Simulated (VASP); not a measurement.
# Band-edge properties of AlAs (F-43m), part 5 of 7

Aim: the gap of AlAs, the masses at its band edges and their response to strain. The start is a cell from a database of measured crystal structures.

VASP 6.6.1, plane waves and PAW; the level of theory is named at each step.

So far, least gap on mesh and path (eV): step 3 (bands on a dense mesh, PBEsol) 1.32; step 5 (bands with spin-orbit coupling, PBEsol, spin-orbit coupling) 1.22; step 8 (bands on the mesh of the strain series, PBEsol) 1.32; step 10 (bands of the strained cell, strain hydrostatic -0.5 %, PBEsol) 1.29.

### Step 11. Strained cell, atoms relaxed, strain hydrostatic 0.5 %

Level of this step: PBEsol; plane waves and PAW (Al, As) (VASP).

INCAR

```
SYSTEM = AlAs
PREC = Accurate
ENCUT = 400
EDIFF = 1E-06
NELM = 100
ISMEAR = 0
SIGMA = 0.02
LREAL = .FALSE.
ALGO = Normal
GGA = PS
NBANDS = 10
LORBIT = 11
LWAVE = .FALSE.
LCHARG = .FALSE.
KPAR = 4
IBRION = 2
NSW = 30
ISIF = 2
EDIFFG = -0.003
```

POSCAR

```
AlAs
1.0
    0.0000000000      2.8445520000      2.8445520000
    2.8445520000      0.0000000000      2.8445520000
    2.8445520000      2.8445520000      0.0000000000
Al As
1 1
Direct
    0.0000000000      0.0000000000      0.0000000000
    0.2500000000      0.2500000000      0.2500000000
```

KPOINTS

```
Automatic mesh
0
Gamma
8 8 8
0 0 0
```

PAW data sets: Al and As (PBE family, release 64).

Run with:

```
$ mpirun -np 4 vasp_std
```

What it wrote:

```text
[... set-up lines as in an earlier step ...]
 entering main loop
       N       E                     dE             d eps       ncg     rms          rms(c)
DAV:   1     0.107765444480E+02    0.10777E+02   -0.27495E+03   588   0.489E+02
DAV:   2    -0.958222698013E+01   -0.20359E+02   -0.19577E+02   736   0.855E+01
DAV:   3    -0.103225646867E+02   -0.74034E+00   -0.73902E+00   730   0.166E+01
DAV:   4    -0.103279953076E+02   -0.54306E-02   -0.54302E-02   648   0.169E+00
[...]
DAV:  10    -0.100631050470E+02   -0.50433E-04   -0.63059E-05   656   0.467E-02    0.569E-03
DAV:  11    -0.100631065197E+02   -0.14727E-05   -0.48654E-06   718   0.110E-02    0.517E-03
DAV:  12    -0.100631064484E+02    0.71356E-07   -0.16635E-06   408   0.580E-03
   1 F= -.10063106E+02 E0= -.10063106E+02  d E =-.100631E+02
[...]
reached required accuracy - stopping structural energy minimisation
```

It took 5 s on 4 MPI ranks of AMD EPYC 7R43, shared host; peak memory 0.47 GiB; 17 s of CPU time.

From OUTCAR (step 11):

```text
  Total       -0.0854728     -0.0854728     -0.0854728      0.0000000      0.0000000      0.0000000
  in kB       -2.9748615     -2.9748615     -2.9748615      0.0000000      0.0000000      0.0000000
  external PRESSURE =      -2.9748615 kB  Pullay stress =       0.0000000 kB

 POSITION                                       TOTAL-FORCE (eV/Angst)
 -----------------------------------------------------------------------------------
      0.00000      0.00000      0.00000        -0.000000     -0.000000     -0.000000
      1.42228      1.42228      1.42228         0.000000      0.000000      0.000000
 -----------------------------------------------------------------------------------
    total drift:                                0.000000      0.000000      0.000000

  FREE ENERGIE OF THE ION-ELECTRON SYSTEM (eV)
  ---------------------------------------------------
  free  energy   TOTEN  =       -10.0631064484 eV

  energy  without entropy=      -10.0631064484  energy(sigma->0) =      -10.06310645

[... 2 parts as in an earlier step ...]

[... 2 further parts left out ...]
[key lines of the parts left out:]
E-fermi :   3.7598
```

The forces vanish from the start, and no atom moves.

### Step 12. Bands of the strained cell, strain hydrostatic 0.5 %

Changes to INCAR since step 11:

```diff
@@ -10,3 +10,3 @@
 GGA = PS
-NBANDS = 10
+NBANDS = 16
 LORBIT = 11
@@ -15,5 +15,2 @@
 KPAR = 4
-IBRION = 2
-NSW = 30
 ISIF = 2
-EDIFFG = -0.003
```

POSCAR is that of step 11.

KPOINTS is that of step 11.

KPOINTS_OPT

```
Line mode
16
Line-mode
Reciprocal
  0.00000000   0.00000000   0.00000000 GAMMA
  0.50000000   0.00000000   0.50000000 X

  0.50000000   0.00000000   0.50000000 X
  0.50000000   0.25000000   0.75000000 W

  0.50000000   0.25000000   0.75000000 W
  0.37500000   0.37500000   0.75000000 K

  0.37500000   0.37500000   0.75000000 K
  0.00000000   0.00000000   0.00000000 GAMMA

  0.00000000   0.00000000   0.00000000 GAMMA
  0.50000000   0.50000000   0.50000000 L

  0.50000000   0.50000000   0.50000000 L
  0.62500000   0.25000000   0.62500000 U

  0.62500000   0.25000000   0.62500000 U
  0.50000000   0.25000000   0.75000000 W

  0.50000000   0.25000000   0.75000000 W
  0.50000000   0.50000000   0.50000000 L

  0.50000000   0.50000000   0.50000000 L
  0.37500000   0.37500000   0.75000000 K

  0.62500000   0.25000000   0.62500000 U
  0.50000000   0.00000000   0.50000000 X
```

Run with:

```
$ mpirun -np 4 vasp_std
```

What it wrote:

```text
[... set-up lines as in an earlier step ...]
 entering main loop
       N       E                     dE             d eps       ncg     rms          rms(c)
DAV:   1     0.103434393317E+02    0.10343E+02   -0.24617E+03   936   0.302E+02
DAV:   2    -0.953825738560E+01   -0.19882E+02   -0.19204E+02  1248   0.673E+01
DAV:   3    -0.103222337625E+02   -0.78398E+00   -0.78314E+00  1176   0.119E+01
DAV:   4    -0.103280045118E+02   -0.57707E-02   -0.57705E-02  1200   0.121E+00
[...]
DAV:  10    -0.100630955272E+02   -0.38459E-04   -0.39075E-05  1200   0.232E-02    0.174E-02
DAV:  11    -0.100631067411E+02   -0.11214E-04   -0.17236E-05  1152   0.150E-02    0.677E-03
DAV:  12    -0.100631064196E+02    0.32155E-06   -0.86026E-07  1032   0.378E-03
   1 F= -.10063106E+02 E0= -.10063106E+02  d E =-.176900E-24
 Start KPOINTS_OPT (optional k-point list driver)
k-point batch [1-29\160]
       N       E                     dE             ncg
DAV:   1     0.400334841951E+03   -0.47619E+04      944
DAV:   2    -0.171494478807E+03   -0.57183E+03     1240
DAV:   3    -0.192861031674E+03   -0.21367E+02     1152
DAV:   4    -0.193008946424E+03   -0.14791E+00     1288
DAV:   5    -0.193011718927E+03   -0.27725E-02     1192
DAV:   6    -0.193011791944E+03   -0.73017E-04     1288
DAV:   7    -0.193011793941E+03   -0.19973E-05     1104
DAV:   8    -0.193011794050E+03   -0.10878E-06     1000
[...]
k-point batch [146-160\160]
       N       E                     dE             ncg
DAV:   1     0.349430957762E+04   -0.36914E+04      480
DAV:   2     0.321108814381E+04   -0.28322E+03      640
DAV:   3     0.320204429080E+04   -0.90439E+01      600
DAV:   4     0.320197916189E+04   -0.65129E-01      600
DAV:   5     0.320197774350E+04   -0.14184E-02      632
DAV:   6     0.320197770378E+04   -0.39725E-04      608
DAV:   7     0.320197770268E+04   -0.10981E-05      568
DAV:   8     0.320197770262E+04   -0.62777E-07      488
```

Run time: 16 s. Hardware: 4 MPI ranks; peak memory 0.55 GiB; 61 s of CPU time.

OUTCAR, selected parts (step 12):

```text
  Total       -0.0827101     -0.0827101     -0.0827101      0.0000000      0.0000000      0.0000000
  in kB       -2.8787058     -2.8787058     -2.8787058      0.0000000      0.0000000      0.0000000
  external PRESSURE =      -2.8787058 kB  Pullay stress =       0.0000000 kB

 POSITION                                       TOTAL-FORCE (eV/Angst)
 -----------------------------------------------------------------------------------
      0.00000      0.00000      0.00000         0.000000     -0.000000     -0.000000
      1.42228      1.42228      1.42228        -0.000000      0.000000      0.000000
 -----------------------------------------------------------------------------------
    total drift:                                0.000000      0.000000      0.000000

  FREE ENERGIE OF THE ION-ELECTRON SYSTEM (eV)
  ---------------------------------------------------
  free  energy   TOTEN  =       -10.0631064196 eV

  energy  without entropy=      -10.0631064196  energy(sigma->0) =      -10.06310642

[... 2 parts as in an earlier step ...]

[... 1 further part left out ...]
[key lines of the parts left out:]
E-fermi :   3.8140
```

The run ends at a pressure of -0.29 GPa.

### Step 13. Strained cell, atoms relaxed, strain along x -0.5 %

Changes to INCAR since step 12:

```diff
@@ -10,3 +10,3 @@
 GGA = PS
-NBANDS = 16
+NBANDS = 10
 LORBIT = 11
@@ -15,2 +15,5 @@
 KPAR = 4
+IBRION = 2
+NSW = 30
 ISIF = 2
+EDIFFG = -0.003
```

POSCAR

```
AlAs
1.0
    0.0000000000      2.8304000000      2.8304000000
    2.8162480000      0.0000000000      2.8304000000
    2.8162480000      2.8304000000      0.0000000000
Al As
1 1
Direct
    0.0000000000      0.0000000000      0.0000000000
    0.2500000000      0.2500000000      0.2500000000
```

KPOINTS is that of step 12.

Run with:

```
$ mpirun -np 4 vasp_std
```

What it wrote:

```text
[... set-up lines as in an earlier step ...]
 entering main loop
       N       E                     dE             d eps       ncg     rms          rms(c)
DAV:   1     0.103814335332E+02    0.10381E+02   -0.25926E+03  1188   0.482E+02
DAV:   2    -0.960844549756E+01   -0.19990E+02   -0.19296E+02  1522   0.810E+01
DAV:   3    -0.103261885974E+02   -0.71774E+00   -0.71680E+00  1486   0.164E+01
DAV:   4    -0.103306847496E+02   -0.44962E-02   -0.44959E-02  1402   0.155E+00
[...]
DAV:  10    -0.100603650218E+02   -0.46283E-04   -0.59062E-05  1326   0.451E-02    0.625E-03
DAV:  11    -0.100603665736E+02   -0.15518E-05   -0.45982E-06  1430   0.110E-02    0.531E-03
DAV:  12    -0.100603664465E+02    0.12710E-06   -0.17571E-06   786   0.587E-03
   1 F= -.10060366E+02 E0= -.10060366E+02  d E =-.100604E+02
[...]
reached required accuracy - stopping structural energy minimisation
```

Wall time 8.4 s (4 MPI ranks); peak memory 0.47 GiB.

From OUTCAR (step 13):

```text
  Total        0.3824037      0.3087144      0.3087144      0.0000000      0.0000000      0.0000000
  in kB       13.5780093     10.9615255     10.9615255      0.0000000      0.0000000      0.0000000
  external PRESSURE =      11.8336868 kB  Pullay stress =       0.0000000 kB

 POSITION                                       TOTAL-FORCE (eV/Angst)
 -----------------------------------------------------------------------------------
      0.00000      0.00000      0.00000         0.000000     -0.000000      0.000000
      1.40812      1.41520      1.41520        -0.000000      0.000000     -0.000000
 -----------------------------------------------------------------------------------
    total drift:                                0.000000      0.000000      0.000000

  FREE ENERGIE OF THE ION-ELECTRON SYSTEM (eV)
  ---------------------------------------------------
  free  energy   TOTEN  =       -10.0603664465 eV

  energy  without entropy=      -10.0603664465  energy(sigma->0) =      -10.06036645

[... 1 part as in an earlier step ...]

[... 3 further parts left out ...]
[key lines of the parts left out:]
E-fermi :   4.0101
```

The run keeps the 8 symmetry operations of its start, so it cannot find a distortion of lower symmetry.

The forces vanish from the start, and no atom moves.

### Step 14. Bands of the strained cell, strain along x -0.5 %

Changes to INCAR since step 13:

```diff
@@ -10,3 +10,3 @@
 GGA = PS
-NBANDS = 10
+NBANDS = 16
 LORBIT = 11
@@ -15,5 +15,2 @@
 KPAR = 4
-IBRION = 2
-NSW = 30
 ISIF = 2
-EDIFFG = -0.003
```

POSCAR is that of step 13.

KPOINTS is that of step 13.

KPOINTS_OPT

```
Line mode
16
Line-mode
Reciprocal
  0.00000000   0.00000000   0.00000000 GAMMA
  0.50000000   0.00000000   0.50000000 X

  0.50000000   0.00000000   0.50000000 X
  0.75251888   0.25251888   0.50000000 Y

  0.75251888   0.25251888   0.50000000 Y
  0.75251888   0.37625944   0.37625944 S

  0.75251888   0.37625944   0.37625944 S
  0.00000000   0.00000000   0.00000000 GAMMA

  0.00000000   0.00000000   0.00000000 GAMMA
  0.00000000  -0.50000000  -0.50000000 Z

  0.00000000  -0.50000000  -0.50000000 Z
  0.24748112  -0.37625944  -0.37625944 S1

  0.24748112  -0.37625944  -0.37625944 S1
  0.50000000   0.00000000   0.00000000 N

  0.50000000   0.00000000   0.00000000 N
  0.50000000  -0.25000000   0.25000000 P

  0.50000000  -0.25000000   0.25000000 P
  0.24748112  -0.50000000  -0.25251888 Y1

  0.24748112  -0.50000000  -0.25251888 Y1
  0.00000000  -0.50000000  -0.50000000 Z

  0.50000000   0.00000000   0.50000000 X
  0.50000000  -0.25000000   0.25000000 P
```

Run with:

```
$ mpirun -np 4 vasp_std
```

What it wrote:

```text
[... set-up lines as in an earlier step ...]
 entering main loop
       N       E                     dE             d eps       ncg     rms          rms(c)
DAV:   1     0.104714517120E+02    0.10471E+02   -0.24128E+03  1888   0.299E+02
DAV:   2    -0.958732674781E+01   -0.20059E+02   -0.19222E+02  2568   0.672E+01
DAV:   3    -0.103254019144E+02   -0.73808E+00   -0.73738E+00  2416   0.117E+01
DAV:   4    -0.103306587359E+02   -0.52568E-02   -0.52566E-02  2440   0.116E+00
[...]
DAV:  10    -0.100603556491E+02   -0.34273E-04   -0.36557E-05  2488   0.224E-02    0.181E-02
DAV:  11    -0.100603668032E+02   -0.11154E-04   -0.17097E-05  2368   0.151E-02    0.752E-03
DAV:  12    -0.100603664203E+02    0.38285E-06   -0.84019E-07  1992   0.373E-03
   1 F= -.10060366E+02 E0= -.10060366E+02  d E =-.641099E-19
 Start KPOINTS_OPT (optional k-point list driver)
k-point batch [1-59\176]
       N       E                     dE             ncg
DAV:   1     0.743672447778E+03   -0.12309E+05     1896
DAV:   2    -0.400040454938E+03   -0.11437E+04     2592
DAV:   3    -0.440489600514E+03   -0.40449E+02     2392
DAV:   4    -0.440769380002E+03   -0.27978E+00     2544
DAV:   5    -0.440774472412E+03   -0.50924E-02     2448
DAV:   6    -0.440774597239E+03   -0.12483E-03     2552
DAV:   7    -0.440774600338E+03   -0.31000E-05     2200
DAV:   8    -0.440774600543E+03   -0.20407E-06     1992
[...]
k-point batch [119-176\176]
       N       E                     dE             ncg
DAV:   1     0.629658907724E+03   -0.14886E+05     1864
DAV:   2    -0.417221196583E+03   -0.10469E+04     2480
DAV:   3    -0.450764716280E+03   -0.33544E+02     2472
DAV:   4    -0.451012416896E+03   -0.24770E+00     2416
DAV:   5    -0.451017175177E+03   -0.47583E-02     2552
DAV:   6    -0.451017294712E+03   -0.11954E-03     2416
DAV:   7    -0.451017297683E+03   -0.29707E-05     2184
DAV:   8    -0.451017297888E+03   -0.20506E-06     1944
```

Run time: 32 s. Hardware: 4 MPI ranks; peak memory 0.62 GiB; 2.1 min of CPU time.

OUTCAR, selected parts (step 14):

```text
  Total        0.3853423      0.3116481      0.3116481      0.0000000      0.0000000     -0.0000000
  in kB       13.6823512     11.0656925     11.0656925      0.0000000      0.0000000     -0.0000000
  external PRESSURE =      11.9379120 kB  Pullay stress =       0.0000000 kB

 POSITION                                       TOTAL-FORCE (eV/Angst)
 -----------------------------------------------------------------------------------
      0.00000      0.00000      0.00000         0.000000      0.000000     -0.000000
      1.40812      1.41520      1.41520        -0.000000     -0.000000      0.000000
 -----------------------------------------------------------------------------------
    total drift:                                0.000000      0.000000      0.000000

  FREE ENERGIE OF THE ION-ELECTRON SYSTEM (eV)
  ---------------------------------------------------
  free  energy   TOTEN  =       -10.0603664203 eV

  energy  without entropy=      -10.0603664203  energy(sigma->0) =      -10.06036642

[... 1 part as in an earlier step ...]

[... 2 further parts left out ...]
[key lines of the parts left out:]
E-fermi :   3.9770
```

Electronic bands along the path, in eV, zero at the valence-band top; v1 is the highest filled band, c1 the lowest empty one:

```csv
point,v3,v2,v1,c1,c2,c3,c4
Γ,-0.02,-0.02,0.00,2.00,4.25,4.26,4.26
0.53 of the way,-3.48,-1.47,-1.46,2.37,3.53,7.04,7.11
X,-5.49,-2.20,-2.20,1.30,2.22,10.26,10.35
0.53 of the way,-5.31,-2.80,-2.63,2.53,3.49,7.79,8.53
Y,-5.12,-3.25,-2.89,4.20,5.59,5.63,5.96
0.47 of the way,-5.16,-3.38,-2.43,3.08,4.95,6.60,7.27
S,-5.20,-3.48,-1.87,2.09,4.82,8.16,8.30
0.47 of the way,-3.94,-2.23,-0.58,3.63,5.05,5.27,5.89
Γ,-0.02,-0.02,0.00,2.00,4.25,4.26,4.26
0.47 of the way,-3.00,-1.29,-1.29,2.62,3.83,6.56,6.56
Z,-5.46,-2.24,-2.24,1.28,2.17,10.30,10.30
0.53 of the way,-5.37,-2.84,-2.13,1.67,2.99,9.42,9.48
S1,-5.20,-3.48,-1.87,2.09,4.82,8.16,8.30
0.47 of the way,-5.36,-2.65,-1.35,2.82,5.13,5.95,7.43
N,-5.64,-0.87,-0.83,2.08,4.60,4.64,7.57
0.47 of the way,-5.35,-2.62,-1.48,3.56,4.15,6.38,7.72
P,-5.13,-3.25,-2.89,4.25,5.67,5.69,6.00
0.53 of the way,-5.22,-3.50,-1.84,2.16,4.95,7.92,8.41
Y1,-5.12,-3.25,-2.89,4.20,5.59,5.63,5.96
0.53 of the way,-5.33,-2.71,-2.57,2.21,3.14,8.30,9.05
Z,-5.46,-2.24,-2.24,1.28,2.17,10.30,10.30
jump to X,-5.49,-2.20,-2.20,1.30,2.22,10.26,10.35
0.47 of the way,-5.35,-2.69,-2.56,2.27,3.22,8.34,9.07
P,-5.13,-3.25,-2.89,4.25,5.67,5.69,6.00
```

Of the projections kept (Al, As), the largest for each band there; the rest of the weight can lie on other orbitals:

```csv
point,v3,v2,v1,c1,c2,c3,c4
Γ,As 0.92,As 0.92,As 0.93,As 0.64,Al 0.72,Al 0.72,Al 0.72
X,Al 0.52,As 0.77,As 0.77,As 0.57,Al 0.58,As 0.63,As 0.62
Y,Al 0.56,As 0.81,As 0.72,As 0.98,As 0.62,Al 0.58,Al 0.51
S,Al 0.53,As 0.76,As 0.79,As 0.51,As 0.66,As 0.64,As 0.52
Γ,As 0.92,As 0.92,As 0.93,As 0.64,Al 0.72,Al 0.72,Al 0.72
Z,Al 0.52,As 0.77,As 0.77,As 0.56,Al 0.58,As 0.63,As 0.63
```

The electronic bands as a text plot (rows in eV, shown from -5.6 to 6.8 only; labels by their first letter):

```
    6.5 |   +      +    ++                        + +   +       +
    6.0 |           ++   +++      +        +    +  ++   ++      +
    5.5 |  +        +  +  + +             +++      +     +
    5.0 | +          ++    + +   +           + +  + +++++       +
    4.5 |+         +        +++++        +  ++++ + +
    3.9 |++++       +           + +             +++ +   +++    ++
    3.4 |  + +    ++ +    +++    + +            +
    2.9 | +   +          +   +    + +   +  ++        +    ++  ++
    2.4 |+  +  ++++   +++     + +  + +++  +  + +      ++   +++
    1.9 |    ++                +    +   ++    +               +
    1.4 |      +++                   +++                    ++
    0.8 |
    0.3 |
   -0.2 |**                ******
   -0.7 |  *              *   * **           ***
   -1.2 | * *            *  **    **       *** **
   -1.8 |    **        **  *     *  *    **      *    *
   -2.3 |  *   ***    *     *     *  ****   *   * *  * *    ***
   -2.8 |   *     ****    *             *  *     * **   ****   **
   -3.3 |          ****  * *       *     **       ********      *
   -3.8 |    *         **
   -4.3 |                 *         *
   -4.9 |     *     *   **           *                   *
   -5.4 |      ***** ***              ******************* *******
         Γ      X   Y  S       Γ       Z S    N    P     Y  Z|X P
```

The path shows an indirect gap of 1.28 eV (valence top at Γ, conduction bottom at Z). The least direct gap is 2.00 eV.

### Step 15. Strained cell, atoms relaxed, strain along x 0.5 %

Changes to INCAR since step 14:

```diff
@@ -10,3 +10,3 @@
 GGA = PS
-NBANDS = 16
+NBANDS = 10
 LORBIT = 11
@@ -15,2 +15,5 @@
 KPAR = 4
+IBRION = 2
+NSW = 30
 ISIF = 2
+EDIFFG = -0.003
```

POSCAR

```
AlAs
1.0
    0.0000000000      2.8304000000      2.8304000000
    2.8445520000      0.0000000000      2.8304000000
    2.8445520000      2.8304000000      0.0000000000
Al As
1 1
Direct
    0.0000000000      0.0000000000      0.0000000000
    0.2500000000      0.2500000000      0.2500000000
```

KPOINTS is that of step 14.

Run with:

```
$ mpirun -np 4 vasp_std
```

What it wrote:

```text
[... set-up lines as in an earlier step ...]
 entering main loop
       N       E                     dE             d eps       ncg     rms          rms(c)
DAV:   1     0.105787980577E+02    0.10579E+02   -0.25916E+03  1188   0.476E+02
DAV:   2    -0.957817415018E+01   -0.20157E+02   -0.19330E+02  1592   0.816E+01
DAV:   3    -0.103251642915E+02   -0.74699E+00   -0.74608E+00  1480   0.166E+01
DAV:   4    -0.103302857207E+02   -0.51214E-02   -0.51209E-02  1378   0.160E+00
[...]
DAV:  10    -0.100627199770E+02   -0.48155E-04   -0.60098E-05  1328   0.456E-02    0.615E-03
DAV:  11    -0.100627215932E+02   -0.16163E-05   -0.46980E-06  1450   0.110E-02    0.522E-03
DAV:  12    -0.100627214946E+02    0.98671E-07   -0.17066E-06   794   0.583E-03
   1 F= -.10062721E+02 E0= -.10062721E+02  d E =-.100627E+02
[...]
reached required accuracy - stopping structural energy minimisation
```

Elapsed: 8.8 s, on 4 MPI ranks; peak memory 0.52 GiB.

Parts of OUTCAR (step 15):

```text
  Total        0.0703225      0.1465988      0.1465988      0.0000000      0.0000000      0.0000000
  in kB        2.4720957      5.1534909      5.1534909      0.0000000      0.0000000      0.0000000
  external PRESSURE =       4.2596925 kB  Pullay stress =       0.0000000 kB

 POSITION                                       TOTAL-FORCE (eV/Angst)
 -----------------------------------------------------------------------------------
      0.00000      0.00000      0.00000         0.000000      0.000000      0.000000
      1.42228      1.41520      1.41520         0.000000     -0.000000     -0.000000
 -----------------------------------------------------------------------------------
    total drift:                                0.000000      0.000000      0.000000

  FREE ENERGIE OF THE ION-ELECTRON SYSTEM (eV)
  ---------------------------------------------------
  free  energy   TOTEN  =       -10.0627214946 eV

  energy  without entropy=      -10.0627214946  energy(sigma->0) =      -10.06272149

[... 2 parts as in an earlier step ...]

[... 2 further parts left out ...]
[key lines of the parts left out:]
E-fermi :   3.9183
```

The forces vanish from the start, and no atom moves.

(Part 5 of 7 ends here.)

[Lines on the potential files, build, host, timing and source positions are cut from VASP's logs without a mark.]

[Logs are printed without paths, hosts, clocks, repeated set-up lines and the standing remarks that a program may print on its own settings, such as how far it seeks lower states.]

[Hosts, paths, dates, database ids (printed as entryN), source tags and the programs' standing remarks are cut or masked in the printed files.]

[In band tables of VASP the shares of atoms and orbitals are scaled to a sum of 1 inside the atoms' spheres.]

[Gaps and slopes under strain along one axis are those of the sampled path and mesh points; where strain splits equal valleys, another of them can be the edge.]
